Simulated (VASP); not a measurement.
# MgAl2Ge2 (P-3m1) in VASP: single point with r2SCAN

Aim: the single point of MgAl2Ge2 with r2SCAN.

Program: VASP 6.6.1. These are calculated values, not measurements. Logs are shortened: lines on timing, memory, paths and dates and some standing lists are left out, and cuts for length are marked.

### 1 The cell of the first run

It takes space group P-3m1 (No. 164, trigonal). Conventional cell: a = 4.093 Å, b = 4.093 Å, c = 6.773 Å, α = 90.00°, β = 90.00°, γ = 120.00°. Within 3.8 Å of Mg (site symmetry -3m) lie 6 Ge at 2.88 Å and 6 Al at 3.44 Å. Within 3.3 Å of Al (site symmetry 3m) lie 4 Ge at 2.51 to 2.63 Å and 3 Al at 2.96 Å. Ge (site symmetry 3m) has 4 Al at 2.51 to 2.63 Å and 3 Mg at 2.88 Å within 3.3 Å.

### 2 Single point, r2SCAN

The input, POSCAR:

```
MgAl2Ge2
1.0
    4.0928114525      0.0000000000      0.0000000000
   -2.0464057263      3.5444786907      0.0000000000
    0.0000000000      0.0000000000      6.7727460402
Mg Al Ge
1 2 2
Direct
    0.0000000000      0.0000000000      0.0000000000
    0.6666666667      0.3333333333      0.3681179777
    0.3333333333      0.6666666667      0.6318820223
    0.6666666667      0.3333333333      0.7569985400
    0.3333333333      0.6666666667      0.2430014600
```

The input, INCAR.step1:

```
SYSTEM = MgAl2Ge2
ALGO = Normal
EDIFF = 1E-4
ENCUT = 520
GGA = PE
ISMEAR = 0
LASPH = .True.
LCHARG = .False.
LREAL = .False.
LWAVE = .True.
NBANDS = 26
NELM = 80
PREC = Accurate
SIGMA = 0.1
```

The input, INCAR.step2:

```
SYSTEM = MgAl2Ge2
ALGO = Normal
EDIFF = 1E-7
ENCUT = 520
ISIF = 2
ISMEAR = 0
ISTART = 1
LASPH = .True.
LCHARG = .False.
LMIXTAU = .True.
LREAL = .False.
LWAVE = .False.
METAGGA = R2SCAN
NBANDS = 26
NELM = 80
PREC = Accurate
SIGMA = 0.1
```

The input, KPOINTS:

```
k-points
0
Gamma
  12 12 6
  0 0 0
```

Potentials or basis: VASP PAW PBE potentials, release 64 (Mg, Al, Ge_d).

Started as:

```bash
$ cat potpaw_PBE.64/Mg/POTCAR potpaw_PBE.64/Al/POTCAR potpaw_PBE.64/Ge_d/POTCAR > POTCAR
$ cp INCAR.step1 INCAR
$ mpirun -np 1 vasp_std > vasp.out
$ cp INCAR.step2 INCAR
$ mpirun -np 1 vasp_std > vasp.out
```

OUTCAR:

```text
SYSTEM = MgAl2Ge2
   EDIFF = 1E-7
   ENCUT = 520
   ISIF = 2
   ISMEAR = 0
   ISTART = 1
   LASPH = .True.
   LREAL = .False.
   METAGGA = R2SCAN
   NELM = 80
   PREC = Accurate

 ion  position               nearest neighbor table
   1  0.000  0.000  0.000-   4 2.88   5 2.88   5 2.88   4 2.88   4 2.88   5 2.88   2 3.44   3 3.44
                             3 3.44   2 3.44   3 3.44   2 3.44
   2  0.667  0.333  0.368-   5 2.51   5 2.51   5 2.51   4 2.63   3 2.96   3 2.96   3 2.96   1 3.44
                             1 3.44   1 3.44
   3  0.333  0.667  0.632-   4 2.51   4 2.51   4 2.51   5 2.63   2 2.96   2 2.96   2 2.96   1 3.44
                             1 3.44   1 3.44
   4  0.667  0.333  0.757-   3 2.51   3 2.51   3 2.51   2 2.63   1 2.88   1 2.88   1 2.88
   5  0.333  0.667  0.243-   2 2.51   2 2.51   2 2.51   3 2.63   1 2.88   1 2.88   1 2.88

  LATTYP: Found a hexagonal cell.
 ALAT       =     4.0928114525
 C/A-ratio  =     1.6547906296

  Lattice vectors:

 A1 = (   4.0928114525,   0.0000000000,   0.0000000000)
 A2 = (  -2.0464057263,   3.5444786907,   0.0000000000)
 A3 = (   0.0000000000,   0.0000000000,   6.7727460402)

Analysis of symmetry for initial positions (statically):
=====================================================================
 Subroutine PRICEL returns:
 Original cell was already a primitive cell.

 Routine SETGRP: Setting up the symmetry group for a
 hexagonal supercell.

 Subroutine GETGRP returns: Found 12 space group operations
 (whereof 12 operations were pure point group operations)
 out of a pool of 24 trial point group operations.

The static configuration has the point symmetry D_3d.

Analysis of symmetry for dynamics (positions and initial velocities):
=====================================================================
 Subroutine PRICEL returns:
 Original cell was already a primitive cell.

 Routine SETGRP: Setting up the symmetry group for a
 hexagonal supercell.

 Subroutine GETGRP returns: Found 12 space group operations
 (whereof 12 operations were pure point group operations)
 out of a pool of 24 trial point group operations.

The dynamic configuration has the point symmetry D_3d.

 Subroutine INISYM returns: Found 12 space group operations
 (whereof 12 operations are pure point group operations),
 and found     1 'primitive' translations

----------------------------------------------------------------------------------------

                                     Primitive cell

  volume of cell :      98.2514

  direct lattice vectors                    reciprocal lattice vectors
     4.092811453  0.000000000  0.000000000     0.244330825  0.141064468  0.000000000
    -2.046405726  3.544478691  0.000000000     0.000000000  0.282128936  0.000000000
     0.000000000  0.000000000  6.772746040     0.000000000  0.000000000  0.147650598

  length of vectors
     4.092811453  4.092811452  6.772746040     0.282128936  0.282128936  0.147650598

  position of ions in fractional coordinates (direct lattice)
     0.000000000  0.000000000  0.000000000
     0.666666667  0.333333333  0.368117978
     0.333333333  0.666666667  0.631882022
     0.666666667  0.333333333  0.756998540
     0.333333333  0.666666667  0.243001460

  ion indices of the primitive-cell ions
   primitive index   ion index
                 1           1
                 2           2
                 3           3
                 4           4
                 5           5

----------------------------------------------------------------------------------------

 KPOINTS: k-points

Automatic generation of k-mesh.
 Grid dimensions read from file:
 generate k-points for:   12   12    6

 Generating k-lattice:

  Cartesian coordinates                     Fractional coordinates (reciprocal lattice)
     0.020360902  0.011755372  0.000000000     0.083333333  0.000000000  0.000000000
     0.000000000  0.023510745  0.000000000     0.000000000  0.083333333  0.000000000
     0.000000000  0.000000000  0.024608433     0.000000000  0.000000000  0.166666667

  Length of vectors
     0.023510745  0.023510745  0.024608433

  Shift w.r.t. Gamma in fractional coordinates (k-lattice)
     0.000000000  0.000000000  0.000000000

 Subroutine IBZKPT returns following result:
 ===========================================

 Found    100 irreducible k-points:

 Following reciprocal coordinates:
            Coordinates               Weight
  0.000000  0.000000  0.000000      1.000000
  0.083333 -0.000000  0.000000      6.000000
  0.166667 -0.000000  0.000000      6.000000
  0.250000  0.000000  0.000000      6.000000
  0.333333 -0.000000  0.000000      6.000000
  0.416667  0.000000  0.000000      6.000000
[... 16 lines left out ...]
  0.166667 -0.000000  0.166667      6.000000
  0.000000  0.166667  0.166667      6.000000
 [... further k-points ...]
   k-points           NKPTS =    100   k-points in BZ     NKDIM =    100   number of bands    NBANDS=     26
   number of dos      NEDOS =    301   number of ions     NIONS =      5
   total plane-waves  NPLWV =  45000
   dimension x,y,z NGX =    30 NGY =   30 NGZ =   50
   dimension x,y,z NGXF=    60 NGYF=   60 NGZF=  100
   ions per type =               1   2   2
   NGX,Y,Z   is equivalent  to a cutoff of  12.19, 12.19, 12.27 a.u.
   NGXF,Y,Z  is equivalent  to a cutoff of  24.37, 24.37, 24.55 a.u.
 SYSTEM =  MgAl2Ge2
   PREC   = accura    normal or accurate (medium, high low for compatibility)
   ISTART =      1    job   : 0-new  1-cont  2-samecut
   ICHARG =      0    charge: 1-file 2-atom 10-const
   ISPIN  =      1    spin polarized calculation?
   LNONCOLLINEAR =      F non collinear calculations
   LSORBIT =      F    spin-orbit coupling
   LASPH  =      T    aspherical Exc in radial PAW
   ENCUT  =  520.0 eV  38.22 Ry    6.18 a.u.   7.61  7.61 12.59*2*pi/ulx,y,z
   NELM   =     80;   NELMIN=  2; NELMDL=  0     # of ELM steps
   EDIFF  = 0.1E-06   stopping-criterion for ELM
   LREAL  =      F    real-space projection
   EDIFFG = 0.1E-05   stopping-criterion for IOM
   NSW    =      0    number of steps for IOM
   IBRION =     -1    ionic relax: 0-MD 1-quasi-New 2-CG
   NFREE  =      0    steps in history (QN), initial steepest desc. (CG)
   ISIF   =      2    stress and relaxation
   ISYM   =      2    0-nonsym 1-usesym 2-fastsym
   POTIM  = 0.5000    time-step for ionic-motion
   TEBEG  =    0.0;   TEEND  =   0.0 temperature during run
   PSTRESS=    0.0 pullay stress
   NELECT =      36.0000    total number of electrons
   NUPDOWN=      -1.0000    fix difference up-down
   EMIN   =  10.00;   EMAX   =-10.00  energy-range for DOS
   EFERMI =   0.00;   METHOD = LEGACY
   ISMEAR =     0;   SIGMA  =   0.10  broadening in eV -4-tet -1-fermi 0-gaus
   EFERMI_NEDOS =   21; number of points for ismear=-14 and -15
   IALGO  =     38    algorithm
   IMIX   =      4    mixing-type and parameters
     AMIX     =   0.40;   BMIX     =  1.00
     AMIX_MAG =   1.60;   BMIX_MAG =  1.00
  volume/ion in A,a.u.               =      19.65       132.61
  Fermi-wavevector in a.u.,A,eV,Ry     =   1.171465  2.213748 18.671691  1.372331
  Thomas-Fermi vector in A             =   2.307908
   LORBIT       =      0    0 simple, 1 ext, 2 COOP (PROOUT), +10 PAW based schemes
   METAGGA = R2SCAN    functional components
   LHFCALC =     F    Hartree Fock is set to
   AEXX    =    0.0000 exact exchange contribution
   IVDW    =     0    specifies the selected vdW correction
   LEPSILON=     F    determine dielectric tensor
   LRPA    =     F    only Hartree local field effects (RPA)
 non-spin polarized calculation
 Gauss-broadening in eV      SIGMA  =   0.10
  energy-cutoff  :      520.00
  volume of cell :       98.25
 maximum number of plane-waves:      2683
   NGX = 15   NGY = 15   NGZ = 25

 number of electron      35.9999973 magnetization

 Free energy of the ion-electron system (eV)
  ---------------------------------------------------
  ext. energy  EPLUGINS =         0.00000000
  ---------------------------------------------------
  free energy    TOTEN  =       -46.01698123 eV

  energy without entropy =      -46.01372203  energy(sigma->0) =      -46.01535163

 E-fermi :   5.8333     XC(G=0): -10.4941

 val. band max:        5.8045448723   @ k =   0.0833  -0.0000   0.0000
 cond. band min:       5.8722349246   @ k =   0.4167   0.0000   0.0000
 fundamental gap:      0.0676900523
 Fermi energy:         5.8333215241

 k-point     1 :       0.0000    0.0000    0.0000
  band No.  band energies     occupation
      1     -19.0483      2.00000
      2     -19.0482      2.00000
      3     -19.0480      2.00000
      4     -19.0471      2.00000
      5     -19.0458      2.00000
      6     -19.0458      2.00000
[... 18 lines left out ...]
     25       9.7217      0.00000
     26      11.4927      0.00000

 k-point     2 :       0.0833   -0.0000    0.0000
  band No.  band energies     occupation
      1     -19.0485      2.00000
      2     -19.0482      2.00000
      3     -19.0477      2.00000
      4     -19.0467      2.00000
      5     -19.0460      2.00000
      6     -19.0456      2.00000
[... 18 lines left out ...]
     25       9.8235      0.00000
     26      10.8348      0.00000

 k-point     3 :       0.1667   -0.0000    0.0000
  band No.  band energies     occupation
      1     -19.0492      2.00000
      2     -19.0479      2.00000
      3     -19.0471      2.00000
      4     -19.0464      2.00000
      5     -19.0457      2.00000
      6     -19.0450      2.00000
[... 18 lines left out ...]
     25       9.8681      0.00000
     26      11.3297      0.00000

 k-point     4 :       0.2500    0.0000    0.0000
  band No.  band energies     occupation
      1     -19.0501      2.00000
      2     -19.0477      2.00000
      3     -19.0470      2.00000
      4     -19.0459      2.00000
      5     -19.0446      2.00000
      6     -19.0442      2.00000
[... 18 lines left out ...]
     25      10.7165      0.00000
     26      11.1273      0.00000

 k-point     5 :       0.3333   -0.0000    0.0000
  band No.  band energies     occupation
      1     -19.0510      2.00000
      2     -19.0475      2.00000
      3     -19.0474      2.00000
      4     -19.0449      2.00000
      5     -19.0437      2.00000
      6     -19.0435      2.00000
[... 18 lines left out ...]
     25      12.0662      0.00000
     26      12.3134      0.00000

 k-point     6 :       0.4167    0.0000    0.0000
  band No.  band energies     occupation
      1     -19.0516      2.00000
      2     -19.0478      2.00000
      3     -19.0473      2.00000
      4     -19.0442      2.00000
      5     -19.0430      2.00000
      6     -19.0430      2.00000
[... 427 lines left out ...]
 k-point    21 :       0.0833   -0.0000    0.1667
  band No.  band energies     occupation
      1     -19.0485      2.00000
      2     -19.0483      2.00000
      3     -19.0477      2.00000
      4     -19.0467      2.00000
      5     -19.0461      2.00000
      6     -19.0454      2.00000
[... 18 lines left out ...]
     25       9.7796      0.00000
     26      10.8522      0.00000

 k-point    22 :       0.0000    0.0833    0.1667
  band No.  band energies     occupation
      1     -19.0487      2.00000
      2     -19.0480      2.00000
      3     -19.0477      2.00000
      4     -19.0467      2.00000
      5     -19.0457      2.00000
      6     -19.0457      2.00000
[... 18 lines left out ...]
     25       9.8524      0.00000
     26      11.2302      0.00000

 k-point    23 :       0.1667   -0.0000    0.1667
  band No.  band energies     occupation
      1     -19.0491      2.00000
      2     -19.0481      2.00000
      3     -19.0472      2.00000
      4     -19.0464      2.00000
      5     -19.0457      2.00000
      6     -19.0448      2.00000
[... 18 lines left out ...]
     25      10.2873      0.00000
     26      11.0495      0.00000

 k-point    24 :       0.0000    0.1667    0.1667
  band No.  band energies     occupation
      1     -19.0495      2.00000
      2     -19.0476      2.00000
      3     -19.0472      2.00000
      4     -19.0463      2.00000
      5     -19.0453      2.00000
      6     -19.0453      2.00000
[... 18 lines left out ...]
     25      10.5287      0.00000
     26      11.3090      0.00000

 [... further k-points ...]

------------------------ aborting loop because EDIFF is reached ----------------------------------------

  FORCE on cell =-STRESS in cart. coord.  units (eV):
  Direction    XX          YY          ZZ          XY          YZ          ZX
  --------------------------------------------------------------------------------------
  -------------------------------------------------------------------------------------
  Total       -0.1294494     -0.1294494     -0.1749296      0.0000000      0.0000000      0.0000000
  in kB       -2.1109195     -2.1109195     -2.8525619      0.0000000      0.0000000      0.0000000
  external PRESSURE =      -2.3581336 kB  Pullay stress =       0.0000000 kB

 VOLUME and BASIS-vectors are now :
 -----------------------------------------------------------------------------
  energy-cutoff  :      520.00
  volume of cell :       98.25
      direct lattice vectors                 reciprocal lattice vectors
     4.092811453  0.000000000  0.000000000     0.244330825  0.141064468  0.000000000
    -2.046405726  3.544478691  0.000000000     0.000000000  0.282128936  0.000000000
     0.000000000  0.000000000  6.772746040     0.000000000  0.000000000  0.147650598

 POSITION                                       TOTAL-FORCE (eV/Angst)
 -----------------------------------------------------------------------------------
      0.00000      0.00000      0.00000        -0.000000      0.000000      0.000000
      2.04641      1.18149      2.49317         0.000000     -0.000000      0.011033
     -0.00000      2.36299      4.27958        -0.000000      0.000000     -0.011033
      2.04641      1.18149      5.12696         0.000000     -0.000000      0.021520
     -0.00000      2.36299      1.64579        -0.000000      0.000000     -0.021520
 -----------------------------------------------------------------------------------
    total drift:                                0.000000     -0.000000      0.000000

  FREE ENERGIE OF THE ION-ELECTRON SYSTEM (eV)
  ---------------------------------------------------
  free  energy   TOTEN  =       -46.0169812342 eV

  energy  without entropy=      -46.0137220289  energy(sigma->0) =      -46.01535163
```

Wall time 9.1 min (1 thread of Intel Xeon Platinum 8488C (Sapphire Rapids), shared host); peak memory 0.39 GiB.

What came out:

```
Free energy            : -46.0170 eV
Pressure               : -0.2 GPa
Largest force          : 0.022 eV/Å
Band gap on the k mesh : zero (bands 18 and 19 overlap by 0.29 eV)
```

Forces on the atoms (eV/Å):
```
Mg   0.000  0.000  0.000
Al   0.000  0.000  0.011
Al   0.000  0.000 -0.011
Ge   0.000  0.000  0.022
Ge   0.000  0.000 -0.022
```

Caveat: the PAW data sets were made with another functional, which shifts forces and pressure a little.
